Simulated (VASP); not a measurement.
# SbAs (R-3m) in VASP: notebook, part 2 of 2

VASP 6.6.1. Earlier steps stand in the parts before.

## 5. Single point, PBEsol (strain +0.0175 x Voigt [1, 1, 0, 0, 0, 0])

File INCAR:

```
ALGO     = Normal         # electronic algorithm
EDIFF    = 1E-6           # SCF threshold, eV
ENCUT    = 520            # plane-wave cutoff, eV
GGA      = PS             # functional
ISIF     = 2              # what is computed and relaxed
ISMEAR   = 0              # smearing method
LASPH    = T              # aspherical terms in the spheres
LCHARG   = F              # write CHGCAR
LREAL    = F              # projectors in reciprocal space
LWAVE    = F              # write WAVECAR
NBANDS   = 12             # bands
NELM     = 100            # most SCF steps
PREC     = Accurate       # precision mode
SIGMA    = 0.15           # smearing width, eV
```

File KPOINTS:

```
k-points
0
Gamma
  12 12 12
```

File POSCAR:

```
SbAs
1.0
    2.0479719656      1.1823971656      3.6123300000
   -2.0479719656      1.1823971656      3.6123300000
    0.0000000000     -2.3647943312      3.6123300000
Sb As
1 1
Direct
    0.5000000000      0.5000000000      0.5000000000
    0.0000000000      0.0000000000      0.0000000000
```

Run with:

```bash
cat potpaw_PBE.64/Sb/POTCAR potpaw_PBE.64/As/POTCAR > POTCAR
mpirun -np 1 vasp_std > vasp.out
```

Run time: 1.9 min. Hardware: 1 thread of Intel Xeon 8259CL, shared host; peak memory 0.27 GiB.

It converged, with:

* Free energy: -9.5105 eV
* Pressure: -5.8 GPa
* Band gap on the k mesh: zero (bands 5 and 6 overlap by 0.90 eV)

Stress tensor (GPa, compression positive):
```
-4.80  0.00  0.00
 0.00 -4.80  0.00
 0.00  0.00 -7.73
```

Levels at points of the mesh, in eV from the Fermi level:
| k point | band 1 | band 2 | band 3 | band 4 | band 5 | band 6 | band 7 | band 8 | band 9 | band 10 |
| --- | --- | --- | --- | --- | --- | --- | --- | --- | --- | --- |
| (0.00, 0.00, 0.00) | -13.10 | -5.33 | -2.21 | -1.29 | -1.29 | 3.44 | 3.44 | 3.79 | 4.85 | 5.78 |
| (0.50, 0.00, 0.00) | -10.82 | -9.67 | -1.12 | -0.74 | -0.73 | -0.09 | -0.09 | 0.39 | 8.38 | 8.82 |
| (0.50, 0.50, 0.00) | -10.76 | -7.81 | -5.72 | -3.85 | -3.24 | 2.55 | 5.17 | 5.38 | 6.84 | 9.74 |
| (0.50, 0.50, 0.50) | -11.04 | -10.01 | -0.50 | -0.50 | 0.24 | 0.25 | 0.25 | 1.01 | 8.39 | 9.26 |

Caveat: the cell differs from its parent crystal (strain +0.0175 x Voigt [1, 1, 0, 0, 0, 0]); the cell stands under tension; the PAW data sets were made with another functional, which shifts forces and pressure a little; spin-orbit coupling is left out, which moves the levels of the heavy elements.

## 6. Single point, PBEsol (strain +0.0200 x Voigt [1, 1, 0, 0, 0, 0])

File INCAR:

```
SYSTEM = SbAs
  PREC = Accurate
  ENCUT = 520
  EDIFF = 1E-6
  ISMEAR = 0
  SIGMA = 0.15
  LREAL = .FALSE.
  LASPH = .TRUE.
  NELM = 100
  ALGO = Normal
  ISIF = 2
  LWAVE = .FALSE.
  LCHARG = .FALSE.
  GGA = PS
  NBANDS = 12
```

File KPOINTS:

```
regular mesh
0
G
  12 12 12
  0 0 0
```

File POSCAR:

```
SbAs
1.0
    2.0530038377      1.1853023183      3.6123300000
   -2.0530038377      1.1853023183      3.6123300000
    0.0000000000     -2.3706046367      3.6123300000
Sb As
1 1
Direct
    0.5000000000      0.5000000000      0.5000000000
    0.0000000000      0.0000000000      0.0000000000
```

Potentials or basis: VASP PAW PBE potentials, release 64 (Sb, As).

Run with:

```bash
cat potpaw_PBE.64/Sb/POTCAR potpaw_PBE.64/As/POTCAR > POTCAR
mpirun -np 1 vasp_std > vasp.out
```

OUTCAR:

```text
SYSTEM = SbAs
   PREC = Accurate
   ENCUT = 520
   EDIFF = 1E-6
   ISMEAR = 0
   LREAL = .FALSE.
   LASPH = .TRUE.
   NELM = 100
   ISIF = 2
   GGA = PS

 ion  position               nearest neighbor table
   1  0.500  0.500  0.500-   2 2.98   2 2.98   2 2.98   2 2.98   2 2.98   2 2.98
   2  0.000  0.000  0.000-   1 2.98   1 2.98   1 2.98   1 2.98   1 2.98   1 2.98

  LATTYP: Found a trigonal (rhomboedric) cell.
 ALAT       =     4.3207284539
 COS(alpha) =     0.5484606825

  Lattice vectors:

 A1 = (   2.0530038377,   1.1853023183,   3.6123300000)
 A2 = (  -2.0530038377,   1.1853023183,   3.6123300000)
 A3 = (   0.0000000000,  -2.3706046367,   3.6123300000)

Analysis of symmetry for initial positions (statically):
=====================================================================
 Subroutine PRICEL returns:
 Original cell was already a primitive cell.

 Routine SETGRP: Setting up the symmetry group for a
 trigonal (rhombohedral) supercell.

 Subroutine GETGRP returns: Found 12 space group operations
 (whereof 12 operations were pure point group operations)
 out of a pool of 12 trial point group operations.

The static configuration has the point symmetry D_3d.

Analysis of symmetry for dynamics (positions and initial velocities):
=====================================================================
 Subroutine PRICEL returns:
 Original cell was already a primitive cell.

 Routine SETGRP: Setting up the symmetry group for a
 trigonal (rhombohedral) supercell.

 Subroutine GETGRP returns: Found 12 space group operations
 (whereof 12 operations were pure point group operations)
 out of a pool of 12 trial point group operations.

The dynamic configuration has the point symmetry D_3d.

 Subroutine INISYM returns: Found 12 space group operations
 (whereof 12 operations are pure point group operations),
 and found     1 'primitive' translations

----------------------------------------------------------------------------------------
[... 121 lines left out ...]
   IVDW    =     0    specifies the selected vdW correction
   LEPSILON=     F    determine dielectric tensor
   LRPA    =     F    only Hartree local field effects (RPA)
 non-spin polarized calculation
 Gauss-broadening in eV      SIGMA  =   0.15
  energy-cutoff  :      520.00
  volume of cell :       52.74
 maximum number of plane-waves:      1438
   NGX = 17   NGY = 17   NGZ = 17

 number of electron      10.0000000 magnetization

 Free energy of the ion-electron system (eV)
  ---------------------------------------------------
  ext. energy  EPLUGINS =         0.00000000
  ---------------------------------------------------
  free energy    TOTEN  =        -9.50256394 eV

  energy without entropy =       -9.49100772  energy(sigma->0) =       -9.49678583

 E-fermi :   5.7861     XC(G=0):  -9.8363

 val. band max:        5.7813157660   @ k =  -0.2500   0.5000   0.2500
 cond. band min:       5.7907010069   @ k =  -0.2500   0.0833   0.0833
 fundamental gap:      0.0093852408
 Fermi energy:         5.7860655910

 k-point     1 :       0.0000    0.0000    0.0000
  band No.  band energies     occupation
      1      -7.2789      2.00000
      2       0.4373      2.00000
      3       3.6040      2.00000
      4       4.4920      2.00000
      5       4.4920      2.00000
      6       9.2133      0.00000
      7       9.2133      0.00000
      8       9.5536      0.00000
      9      10.6527      0.00000
     10      11.5595      0.00000
     11      11.5595      0.00000
     12      13.4530      0.00000
[... 331 lines left out ...]
 k-point    24 :      -0.4167    0.1667   -0.0000
  band No.  band energies     occupation
      1      -4.9068      2.00000
      2      -3.6195      2.00000
      3       2.4785      2.00000
      4       3.7596      2.00000
      5       4.2415      2.00000
      6       6.5688      0.00000
      7       7.2095      0.00000
      8       9.2436      0.00000
      9      13.1789      0.00000
     10      13.9626      0.00000
     11      14.8521      0.00000
     12      16.8113      0.00000

 [... further k-points ...]

------------------------ aborting loop because EDIFF is reached ----------------------------------------

  FORCE on cell =-STRESS in cart. coord.  units (eV):
  Direction    XX          YY          ZZ          XY          YZ          ZX
  --------------------------------------------------------------------------------------
  -------------------------------------------------------------------------------------
  Total       -1.6636476     -1.6636476     -2.5996263      0.0000000      0.0000000      0.0000000
  in kB      -50.5375702    -50.5375702    -78.9703280      0.0000000      0.0000000      0.0000000
  external PRESSURE =     -60.0151561 kB  Pullay stress =       0.0000000 kB

 VOLUME and BASIS-vectors are now :
 -----------------------------------------------------------------------------
  energy-cutoff  :      520.00
  volume of cell :       52.74
      direct lattice vectors                 reciprocal lattice vectors
     2.053003838  1.185302318  3.612330000     0.243545575  0.140611103  0.092276545
    -2.053003838  1.185302318  3.612330000    -0.243545575  0.140611103  0.092276545
     0.000000000 -2.370604637  3.612330000     0.000000000 -0.281222207  0.092276545

 POSITION                                       TOTAL-FORCE (eV/Angst)
 -----------------------------------------------------------------------------------
      0.00000     -0.00000      5.41850        -0.000000     -0.000000     -0.000000
      0.00000      0.00000      0.00000         0.000000      0.000000      0.000000
 -----------------------------------------------------------------------------------
    total drift:                               -0.000000     -0.000000     -0.000000

  FREE ENERGIE OF THE ION-ELECTRON SYSTEM (eV)
  ---------------------------------------------------
  free  energy   TOTEN  =        -9.5025639435 eV

  energy  without entropy=       -9.4910077161  energy(sigma->0) =       -9.49678583
```

stdout:

```text
POSCAR found type information on POSCAR SbAs
 POSCAR found :  2 types and       2 ions
 scaLAPACK will be used
 -----------------------------------------------------------------------------
|                                                                             |
|                                                                             |
|     You enforced a specific xc type in the INCAR file but a different       |
|     I HOPE YOU KNOW WHAT YOU ARE DOING!                                     |
|                                                                             |
 -----------------------------------------------------------------------------

 LDA part: xc-table for (Slater+PW92), standard interpolation
 POSCAR, INCAR and KPOINTS ok, starting setup
 FFT: planning ... GRIDC
 FFT: planning ... GRID_SOFT
 FFT: planning ... GRID
 WAVECAR not read
 entering main loop
```

It took 1.8 min on 1 thread of Intel Xeon 8259CL, shared host; peak memory 0.28 GiB.

Results:

```
Free energy            : -9.5026 eV
Pressure               : -6.0 GPa
Band gap on the k mesh : zero (bands 5 and 6 overlap by 0.87 eV)
```

Levels at points of the mesh, in eV from the Fermi level:
```tsv
k point	band 1	band 2	band 3	band 4	band 5	band 6	band 7	band 8	band 9	band 10
(0.00, 0.00, 0.00)	-13.06	-5.35	-2.18	-1.29	-1.29	3.43	3.43	3.77	4.87	5.77
(0.50, 0.00, 0.00)	-10.80	-9.65	-1.10	-0.74	-0.71	-0.10	-0.09	0.38	8.39	8.85
(0.50, 0.50, 0.00)	-10.74	-7.82	-5.69	-3.82	-3.23	2.57	5.15	5.35	6.81	9.73
(0.50, 0.50, 0.50)	-11.01	-9.98	-0.51	-0.51	0.22	0.24	0.24	0.98	8.39	9.25
```

Caveat: the cell differs from its parent crystal (strain +0.0200 x Voigt [1, 1, 0, 0, 0, 0]); the cell stands under tension; the PAW data sets were made with another functional, which shifts forces and pressure a little; spin-orbit coupling is left out, which moves the levels of the heavy elements.

## 7. The runs side by side

| cell | gap on the mesh (eV) | pressure (GPa) |
| --- | --- | --- |
| a = 4.302 Å, angles 56.1°, 2 atoms | none | -4.6 |
| a = 4.308 Å, angles 56.3°, 2 atoms | none | -5.1 |
| a = 4.314 Å, angles 56.5°, 2 atoms | none | -5.5 |
| a = 4.318 Å, angles 56.6°, 2 atoms | none | -5.8 |
| a = 4.321 Å, angles 56.7°, 2 atoms | none | -6.0 |

Alike in all rows: task single point; level PBEsol; potentials or basis VASP PAW PBE potentials, release 64 (Sb, As); no spin polarisation; k mesh 12 × 12 × 12; cutoff (eV) 520; smearing gaussian 0.15 eV.

Caveats: the cell stands under tension; the PAW data sets were made with another functional, which shifts forces and pressure a little; spin-orbit coupling is left out, which moves the levels of the heavy elements.

Absolute energies hang on the potentials; compare differences alone.

The gap in the log of VASP goes by the Fermi energy; the results here count the filled bands.